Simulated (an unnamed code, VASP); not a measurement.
## ScCu: VASP beside the unnamed code

One calculation is typed for both programs; each brings its own data sets. How far apart do they land? The cell is taken from a series of runs on this material, whose earlier steps may have relaxed, scaled, displaced or heated it; both programs get it as it stands.

Method: plane waves, with VASP 6.6.1 beside it; PBE, in the unnamed code.

## 1. Set-up

It takes space group Pm-3m (No. 221, cubic). The conventional cell has a = 3.256 Å, b = 3.256 Å, c = 3.256 Å, α = 90.00°, β = 90.00°, γ = 90.00°. Nearest to Sc lie 8 Cu at 2.82 Å. Cu has 8 Sc at 2.82 Å nearest. Farther neighbours are not listed.

Structure file:

```cif
data_structure
_symmetry_space_group_name_H-M 'P 1'
_symmetry_Int_Tables_number 1
_cell_length_a 3.2560
_cell_length_b 3.2560
_cell_length_c 3.2560
_cell_angle_alpha 90.000
_cell_angle_beta 90.000
_cell_angle_gamma 90.000
_cell_volume 34.52
loop_
_atom_site_label
_atom_site_type_symbol
_atom_site_fract_x
_atom_site_fract_y
_atom_site_fract_z
_atom_site_occupancy
Sc1 Sc 0.50000 0.50000 0.50000 1
Cu2 Cu 0.00000 0.00000 0.00000 1
```

## 2. VASP: single point, PBE

A single point takes one fixed geometry, so differences don't come from the geometry; what else differs is listed under the comparison.

Lines of VASP's logs that name or quote its potential files are left out.

Input file INCAR:

```
PREC     = Accurate       # precision mode
ENCUT    = 520            # plane-wave cutoff, eV
EDIFF    = 1E-6           # SCF threshold, eV
ISMEAR   = -1             # smearing method
SIGMA    = 0.1            # smearing width, eV
LREAL    = False          # projectors in reciprocal space
LASPH    = True           # aspherical terms in the spheres
NELM     = 150            # most SCF steps
ALGO     = Normal         # electronic algorithm
ISIF     = 2              # what is computed and relaxed
LWAVE    = False          # write WAVECAR
LCHARG   = True           # write CHGCAR
ISPIN    = 2              # spin polarisation
MAGMOM   = 0 0.573        # initial moments
LORBIT   = 11             # projections on sites
NUPDOWN  = 0.573          # fixed moment
LMAXMIX  = 4              # l up to which the mixer works
GGA      = PE             # functional
LELF     = True           # ELF
LVHAR    = True         
NBANDS   = 22             # bands
```

Input file POSCAR:

```
ScCu
1.0
    3.2560000000      0.0000000000      0.0000000000
    0.0000000000      3.2560000000      0.0000000000
    0.0000000000      0.0000000000      3.2560000000
Sc Cu
1 1
Direct
    0.5000000000      0.5000000000      0.5000000000
    0.0000000000      0.0000000000      0.0000000000
```

Input file KPOINTS:

```
Automatic mesh
0
Gamma
  7 7 7
```

Potentials, in the order of the species: Sc_sv and Cu (PBE family, release 64).

The run is started by

```console
> mpirun -np 1 vasp_std > vasp.out
```

Numbers of over 12 decimals in the logs are rounded to 6 here.

Log:

```text
[banner, memory and clock lines left out]
POSCAR found type information on POSCAR ScCu
 POSCAR found :  2 types and       2 ions
 LDA part: xc-table for (Slater+PW92), standard interpolation
 POSCAR, INCAR and KPOINTS ok, starting setup
 FFT: planning ... GRIDC
 FFT: planning ... GRID_SOFT
 FFT: planning ... GRID
 WAVECAR not read
 entering main loop
N       E                     dE             d eps       ncg     rms          rms(c)
DAV:   1     0.202915691315E+03    0.20292E+03   -0.10627E+04  1848   0.131E+03
DAV:   2    -0.253107642013E+01   -0.20545E+03   -0.19765E+03  1760   0.335E+02
DAV:   3    -0.122128010140E+02   -0.96817E+01   -0.94396E+01  2074   0.931E+01
DAV:   4    -0.123877114566E+02   -0.17491E+00   -0.17484E+00  2238   0.132E+01
DAV:   5    -0.123903090973E+02   -0.25976E-02   -0.25976E-02  2254   0.143E+00    0.122E+01
DAV:   6    -0.121870019304E+02    0.20331E+00   -0.17396E+01  2138   0.818E+01    0.787E+00
DAV:   7    -0.105252951244E+02    0.16617E+01   -0.43582E+00  2184   0.375E+01    0.138E+00
DAV:   8    -0.105062427534E+02    0.19052E-01   -0.19632E-01  2792   0.410E+00    0.118E+00
DAV:   9    -0.104979102024E+02    0.83326E-02   -0.12990E-01  2394   0.709E+00    0.717E-01
DAV:  10    -0.104871539490E+02    0.10756E-01   -0.24198E-02  2436   0.293E+00    0.100E-01
DAV:  11    -0.104872835322E+02   -0.12958E-03   -0.10118E-03  2956   0.447E-01    0.528E-02
DAV:  12    -0.104872433123E+02    0.40220E-04   -0.84436E-05  2720   0.150E-01    0.207E-02
DAV:  13    -0.104872376836E+02    0.56287E-05   -0.17298E-05  2846   0.669E-02    0.608E-03
DAV:  14    -0.104872370099E+02    0.67368E-06   -0.20037E-06  1468   0.220E-02
   1 F= -.10487237E+02 E0= -.10457708E+02  d E =-.590576E-01  mag=     0.5730
```

From OUTCAR (step 2):

```text
 ion  position               nearest neighbor table
   1  0.500  0.500  0.500-   2 2.82   2 2.82   2 2.82   2 2.82   2 2.82   2 2.82   2 2.82   2 2.82

   2  0.000  0.000  0.000-   1 2.82   1 2.82   1 2.82   1 2.82   1 2.82   1 2.82   1 2.82   1 2.82

The overall configuration has the point symmetry O_h .

----------------------------------------------------------------------------------------

  volume of cell :      34.5186

  direct lattice vectors                    reciprocal lattice vectors
     3.256000000  0.000000000  0.000000000     0.307125307  0.000000000  0.000000000
     0.000000000  3.256000000  0.000000000     0.000000000  0.307125307  0.000000000
     0.000000000  0.000000000  3.256000000     0.000000000  0.000000000  0.307125307

 Following reciprocal coordinates:
            Coordinates               Weight
  0.000000  0.000000  0.000000      1.000000
  0.142857  0.000000  0.000000      6.000000
  0.285714  0.000000  0.000000      6.000000
  0.428571  0.000000  0.000000      6.000000
  0.142857  0.142857  0.000000     12.000000
  0.285714  0.142857  0.000000     24.000000
  0.428571  0.142857  0.000000     24.000000
  0.285714  0.285714  0.000000     12.000000
  0.428571  0.285714  0.000000     24.000000
  0.428571  0.428571  0.000000     12.000000
  0.142857  0.142857  0.142857      8.000000
  0.285714  0.142857  0.142857     24.000000
  0.428571  0.142857  0.142857     24.000000
  0.285714  0.285714  0.142857     24.000000
  0.428571  0.285714  0.142857     48.000000
  0.428571  0.428571  0.142857     24.000000
[...]
3     -22.5651      1.00000
      4     -22.5619      1.00000
      5       0.3770      1.00000
      6       2.0754      1.00000
      7       2.1426      1.00000
      8       2.3897      1.00000
      9       2.4163      1.00000
     10       2.5077      1.00000
     11       5.6592      0.03657
     12       6.2751      0.00008
     13       7.3300      0.00000
     14       7.4324      0.00000
     15       8.3023      0.00000
     16      10.6866      0.00000
     17      13.4703      0.00000
     18      13.7268      0.00000
     19      18.8272      0.00000
     20      19.4968      0.00000
     21      21.0533      0.00000
     22      21.1300      0.00000

 k-point    13 :       0.4286    0.1429    0.1429
  band No.  band energies     occupation
      1     -43.9888      1.00000
      2     -22.7439      1.00000
      3     -22.5572      1.00000
      4     -22.5549      1.00000
      5       1.3644      1.00000
      6       2.0785      1.00000
      7       2.1734      1.00000
      8       2.3330      1.00000
      9       2.4713      1.00000
     10       2.8736      1.00000
     11       4.1736      0.99999
     12       6.4107      0.00002
     13       6.7414      0.00000
     14       7.6912      0.00000
     15       8.4340      0.00000
     16       9.9866      0.00000
     17      14.6283      0.00000
     18      15.0005      0.00000
     19      17.2375      0.00000
     20      17.6312      0.00000
     21      20.8383      0.00000
     22      20.9910      0.00000

 k-point    14 :       0.2857    0.2857    0.1429
  band No.  band energies     occupation
      1     -43.9872      1.00000
      2     -22.6603      1.00000
      3     -22.6530      1.00000
      4     -22.5542      1.00000
      5       1.0498      1.00000
      6       2.0684      1.00000
      7       2.3075      1.00000
      8       2.3747      1.00000
      9       2.3756      1.00000
     10       2.4527      1.00000
     11       5.7837      0.01081
     12       6.0059      0.00118
     13       7.1656      0.00000
     14       7.6230      0.00000
     15       8.0560      0.00000
     16      10.9563      0.00000
     17      12.1715      0.00000
     18      14.3266      0.00000
     19      16.8437      0.00000
     20      19.7141      0.00000
     21      19.9652      0.00000
     22      21.2473      0.00000

 k-point    15 :       0.4286    0.2857    0.1429
  band No.  band energies     occupation
      1     -43.9802      1.00000
      2     -22.7302      1.00000
      3     -22.6471      1.00000
      4     -22.5467      1.00000
      5       1.6206      1.00000
      6       1.9307      1.00000
      7       2.2609      1.00000
      8       2.3257      1.00000
      9       2.4524      1.00000
     10       3.1188      1.00000
     11       4.6838      0.99847
     12       6.0888      0.00052
     13       7.0045      0.00000
     14       8.1201      0.00000
     15       8.2903      0.00000
     16      10.0977      0.00000
     17      12.7460      0.00000
     18      14.8718      0.00000
     19      15.2735      0.00000
     20      18.0771      0.00000
     21      19.6773      0.00000
     22      22.4117      0.00000

------------------------ aborting loop because EDIFF is reached ----------------------------------------

  FORCE on cell =-STRESS in cart. coord.  units (eV):
  Direction    XX          YY          ZZ          XY          YZ          ZX
  --------------------------------------------------------------------------------------
  augment   123.68984   123.68984   123.68984    -0.00000     0.00000     0.00000
  -------------------------------------------------------------------------------------
  Total        0.2422220      0.2422220      0.2422220     -0.0000000      0.0000000      0.0000000
  in kB       11.2427101     11.2427101     11.2427101     -0.0000000      0.0000000      0.0000000
  external PRESSURE =      11.2427101 kB  Pullay stress =       0.0000000 kB

 VOLUME and BASIS-vectors are now :
 -----------------------------------------------------------------------------
  energy-cutoff  :      520.00
  volume of cell :       34.52
      direct lattice vectors                 reciprocal lattice vectors
     3.256000000  0.000000000  0.000000000     0.307125307  0.000000000  0.000000000
     0.000000000  3.256000000  0.000000000     0.000000000  0.307125307  0.000000000
     0.000000000  0.000000000  3.256000000     0.000000000  0.000000000  0.307125307

 POSITION                                       TOTAL-FORCE (eV/Angst)
 -----------------------------------------------------------------------------------
      1.62800      1.62800      1.62800         0.000000      0.000000      0.000000
      0.00000      0.00000      0.00000         0.000000      0.000000      0.000000
 -----------------------------------------------------------------------------------
    total drift:                                0.000000      0.000000     -0.000000

  FREE ENERGIE OF THE ION-ELECTRON SYSTEM (eV)
  ---------------------------------------------------
  free  energy   TOTEN  =       -10.4872370099 eV

  energy  without entropy=      -10.4281794528  energy(sigma->0) =      -10.45770823

 total charge
# of ion       s       p       d       tot
------------------------------------------
    1        2.248   6.147   1.009   9.404
    2        0.532   0.336   9.101   9.969
--------------------------------------------------
tot          2.780   6.483  10.109  19.373

 magnetization (x)
# of ion       s       p       d       tot
------------------------------------------
    1        0.012   0.030   0.224   0.266
    2        0.003   0.053   0.040   0.096
--------------------------------------------------
tot          0.014   0.083   0.264   0.362

[... 5 further parts left out ...]
```

The run ends at a pressure of 1.12 GPa.

## 3. The unnamed code: single point, PBE

The unnamed code runs on its default PAW (the set named soft_2) files.

The same cell, functional, mesh and smearing now go to the unnamed code.

Input file input.yaml:

```yaml
crystal:
  lattice:
    - [3.256, 0.0, 0.0]
    - [0.0, 3.256, 0.0]
    - [0.0, 0.0, 3.256]
  atoms:
    - { symbol: Sc, position: [0.5, 0.5, 0.5] }
    - { symbol: Cu, position: [0.0, 0.0, 0.0], spin: 0.573 }
magnetization:
  spin_polarized: true
  initial_magnetization: 0.573
  spin_locking: { lock_magnetization: hard }
kpoints:
  mp_grid: { grid: [7, 7, 7] }
hamiltonian:
  xc: pbe
scf:
  occupations: { method: fermi_dirac, width: 0.1 }
  max_iter: 120
  convergence: { dr2_threshold: 1.0e-08 }
basis:
  ecutwfc: 420.0
```

The run is started by

```console
> dft run input.yaml --threads 1 --pin off --max-ram 2048MiB --backend cpu --events-out ev --progress --plain --runs-dir out
```

Log:

```text
Engine: dft, x86_64-unknown-linux-gnu
Pseudopotentials: kind: paw
Pseudopotential: Sc, paw, valence charge 11, recommended cutoff 420 eV (normal), Sc.paw
Pseudopotential: Cu, paw, valence charge 19, recommended cutoff 420 eV (normal), Cu.paw
Functional definition: PBE
  parameter kappa = 0.804
  parameter beta = 0.066725
  exchange = pbe_x(kappa = kappa, mu = beta*pi^2/3)
  correlation = pbe_c(beta = beta)
Crystal: 2 atoms, lattice volume = 34.519 Å³
Basis set: ecut = 420 eV, 691 PW (Γ)
Bands: 20, of which v1, the nominal top of the filled ones, is band 15 counted from 1 (14 counted from 0)
Symmetry: 48 space group operations
Space group: Pm-3m (ITA 221), of the structure as read, at distance tolerance 3.3e-5 Å
Magnetic group: BNS 221.92 (UNI 1594), of the structure as read, at distance tolerance 3.3e-5 Å
k-points: 20 of 343
Non-local potential: Sc, projectors of the file, l = 0: 3, l = 1: 2, l = 2: 3, l = 3: 1
Non-local potential: Cu, projectors of the file, l = 0: 3, l = 1: 2, l = 2: 3, l = 3: 1
PAW form: soft (Blöchl's): semilocal exchange-correlation on the pseudo side does not see the compensation charge
PAW one-centre angular grid: Sc, 590 points (default); XC on 64 Gauss nodes
PAW one-centre angular grid: Cu, 590 points (default); XC on 64 Gauss nodes
Initial density: superposition of atomic densities (chi_scale 0.1, normalization cell)
Starting moments: Σ|m| = 0.573 μB on 1 of 2 sites
Initial wavefunctions: pseudopotential atomic-orbital guess
Functional: x = pbe(κ = 0.804, μ = 0.219515), c = pbe(β = 0.066725)
SCF iter   1: F=—  HF=-8764.084191 eV  |F-HF|=—  |Δ(HF+E_count)|=         —  Δρ=1.89e-1 (↑1.89e-1 ↓1.83e-1)  dr2=3.65e1  dr2_m=8.11e-3  M=0.573 μB ∫|m|=0.575 μB  β_m=0.30  ethr=3.10e-3  ⟨swp⟩=3.6  Hψ=2929  notcnv=0
preconditioner: auto → none  [metal: Δε(μ)=0.044 eV  Ē_g=4.068 eV  σ=0.100 eV  W_gap=0.11  n_scr=6 (ndim 8)  ℏωp=23.6 eV  f_vac=0.000  D(μ)=3.38/eV (n_scr^D=32)  sad-step TF]
SCF iter   2: F=—  HF=-8763.409244 eV  |F-HF|=—  |Δ(HF+E_count)|=   6.75e-1  Δρ=1.21e-1 (↑4.45e-2 ↓1.21e-1)  dr2=5.29e0  dr2_m=5.12e-1  M=0.573 μB ∫|m|=0.573 μB  β_m=0.25  ethr=3.10e-3  ⟨swp⟩=3.0  Hψ=2302  notcnv=0
SCF iter   3: F=—  HF=-8761.703394 eV  |F-HF|=—  |Δ(HF+E_count)|=    1.71e0  Δρ=5.15e-2 (↑1.51e-2 ↓5.15e-2)  dr2=5.53e-1  dr2_m=2.75e-1  M=0.573 μB ∫|m|=0.573 μB  β_m=0.44  ethr=3.10e-3  ⟨swp⟩=2.0  Hψ=1920  notcnv=0
SCF iter   4: F=—  HF=-8761.579807 eV  |F-HF|=—  |Δ(HF+E_count)|=   1.24e-1  Δρ=3.48e-2 (↑3.48e-2 ↓1.05e-2)  dr2=6.59e-1  dr2_m=4.83e-2  M=0.573 μB ∫|m|=0.573 μB  β_m=0.46  ethr=1.84e-3  ⟨swp⟩=3.0  Hψ=1887  notcnv=0
SCF iter   5: F=—  HF=-8761.510476 eV  |F-HF|=—  |Δ(HF+E_count)|=   6.93e-2  Δρ=8.02e-3 (↑8.02e-3 ↓5.22e-3)  dr2=7.08e-3  dr2_m=1.28e-2  M=0.573 μB ∫|m|=0.573 μB  β_m=0.48  ethr=1.84e-3  ⟨swp⟩=2.3  Hψ=1220  notcnv=0
SCF iter   6: F=—  HF=-8761.513520 eV  |F-HF|=—  |Δ(HF+E_count)|=   3.04e-3  Δρ=5.41e-3 (↑1.89e-3 ↓5.41e-3)  dr2=1.43e-2  dr2_m=1.13e-3  M=0.573 μB ∫|m|=0.573 μB  β_m=0.61  ethr=2.36e-5  ⟨swp⟩=2.1  Hψ=1258  notcnv=0
SCF iter   7: F=—  HF=-8761.512099 eV  |F-HF|=—  |Δ(HF+E_count)|=   1.42e-3  Δρ=2.07e-3 (↑4.56e-4 ↓2.07e-3)  dr2=2.08e-3  dr2_m=2.34e-4  M=0.573 μB ∫|m|=0.573 μB  β_m=0.81  ethr=2.36e-5  ⟨swp⟩=1.6  Hψ=900  notcnv=0
SCF iter   8: F=—  HF=-8761.511844 eV  |F-HF|=—  |Δ(HF+E_count)|=   2.55e-4  Δρ=3.45e-4 (↑6.54e-5 ↓3.45e-4)  dr2=5.46e-5  dr2_m=1.01e-5  M=0.573 μB ∫|m|=0.573 μB  β_m=0.90  ethr=6.94e-6  ⟨swp⟩=1.6  Hψ=909  notcnv=0
SCF iter   9: F=—  HF=-8761.511841 eV  |F-HF|=—  |Δ(HF+E_count)|=   2.85e-6  Δρ=1.57e-4 (↑9.22e-5 ↓1.57e-4)  dr2=1.91e-5  dr2_m=3.54e-7  M=0.573 μB ∫|m|=0.573 μB  β_m=0.93  ethr=1.82e-7  ⟨swp⟩=2.1  Hψ=1074  notcnv=0
SCF iter  10: F=—  HF=-8761.511845 eV  |F-HF|=—  |Δ(HF+E_count)|=   3.70e-6  Δρ=6.24e-5 (↑4.21e-5 ↓6.24e-5)  dr2=3.32e-6  dr2_m=3.48e-8  M=0.573 μB ∫|m|=0.573 μB  β_m=0.96  ethr=6.38e-8  ⟨swp⟩=1.0  Hψ=800  notcnv=0
SCF iter  11: F=—  HF=-8761.511840 eV  |F-HF|=—  |Δ(HF+E_count)|=   4.81e-6  Δρ=9.36e-6 (↑6.39e-6 ↓9.36e-6)  dr2=6.99e-8  dr2_m=7.07e-10  M=0.573 μB ∫|m|=0.573 μB  β_m=0.98  ethr=1.11e-8  ⟨swp⟩=1.2  Hψ=826  notcnv=0
SCF iter  12: F=-8761.511840 eV  HF=-8761.511840 eV  |F-HF|=5.46e-11  |Δ(HF+E_count)|=   9.73e-9  Δρ=1.30e-7 (↑1.30e-7 ↓1.27e-7)  dr2=1.73e-11  dr2_m=4.94e-13  M=0.573 μB ∫|m|=0.573 μB  ethr=3.33e-11  ⟨swp⟩=2.3  Hψ=1596  notcnv=0
SCF 1 converged in 12 iterations: F = -8761.511840 eV  dr2 = 1.73e-11
  greatest PAW one-centre occupation: 1.000 electrons in one spin orbital (limit 2), on the Cu atom at site 1 (counted from 0), in its partial waves of l = 0
SCF converged after 12 iterations
Stability checked in part: among states of this total moment the steps that led to this state did not find it unstable. No probe was made; neither looks for a lower state of another moment (fixed_total_moment; see scf.lower_state_search)
Magnetization: 0.5730 μB (15.2865 up, 14.7135 down)
Absolute magnetization: 0.5744 μB (∫|ρ↑−ρ↓|, with the PAW one-centre terms)
Spin contamination: 0.0007 ħ² per cell (⟨S²⟩ above its minimum at these occupations)
Per-site moments (μB) at R_I (Å): [(0.237208, 1.163159), (0.115129, 1.163159)]
Free energy (F): -8761.511840 eV
Harris-Foulkes:  -8761.511840 eV  (|F-HF|=5.46e-11)
Internal energy: -8761.453768 eV  (E = F + TS)
E sigma→0 (E₀):  -8761.482804 eV
Entropy (-TS):   -0.058073 eV (-29.036 meV/atom)
Fermi energy:    12.630475 (↑ 12.809388, ↓ 12.451563) eV
--- Per-component energies (eV) ---
  E_band       = -579.258040
  E_kinetic    = 561.040817
  E_local      = -5630.019625  (includes V_loc(G=0)·N_el)
  E_nonlocal   = 467.431761
  E_hartree    = 2414.473381
  E_xc         = -194.475604
  E_vxc        = -245.467360  (∫ρ·V_xc dr)
  E_paw        = -2614.621625  (= ΣΔE_a)
  E_vpaw       = -561.190929  (= ΣTr[D̂ρ^β])
  E_aug_tail   = 0.000244  (compensation charges beyond the density's cutoff)
  E_ewald      = -3765.283118
  E_smearing   = -0.058073  (= −TS)
  E_closure    = -0.000000  (closes the sum)
  Σ components = -8761.511840   (vs F -8761.511840, Δ=0.00e0)
```

The job ended after 2 s (1 thread of Intel Xeon Platinum 8259CL at 2.50GHz (Skylake/Cascade Lake), shared host; peak memory 0.34 GiB).

The column dr2 measures how far the density is from self-consistency, as an energy; F and HF (Harris–Foulkes) agree once it is small.

## 4. Comparison

Known differences besides the potentials themselves: the data sets hold 30 valence electrons in the unnamed code (on its default PAW (the set named soft_2) files) and 22 in VASP; the cutoff is 420 eV in the unnamed code and 520 eV in VASP; site moments are counted in spheres of each program's own size. Total energies have different zeros and are not compared.

The two programs side by side:

```csv
quantity,unnamed code,VASP,difference
"total moment, fixed by the input (μB)",0.57,0.57,0.00
moment on Sc1 (μB),0.24,0.27,-0.03
moment on Cu2 (μB),0.12,0.10,+0.02
```

## 5. What came out

| Item | Value |
| --- | --- |
| difference in moment on Sc1 (single point, PBE) | -0.029 μB |

In words: The difference in moment on Sc1 is -0.029 μB (single point, PBE). The data sets hold unlike numbers of valence electrons (30 in the unnamed code and 22 in VASP), so part of the differences may come from the potentials. How closely two codes agree says nothing of how well the functional describes the real material.

[Lines on the potential files, build, host, timing and source positions are cut from VASP's logs without a mark.]

[Logs are printed without paths, hosts, clocks, repeated set-up lines and the standing remarks that a program may print on its own settings, such as how far it seeks lower states.]

[Hosts, paths, dates, database ids (printed as entryN), source tags and the programs' standing remarks are cut or masked in the printed files.]

[VASP runs that did not converge can be left out without a line of their own.]
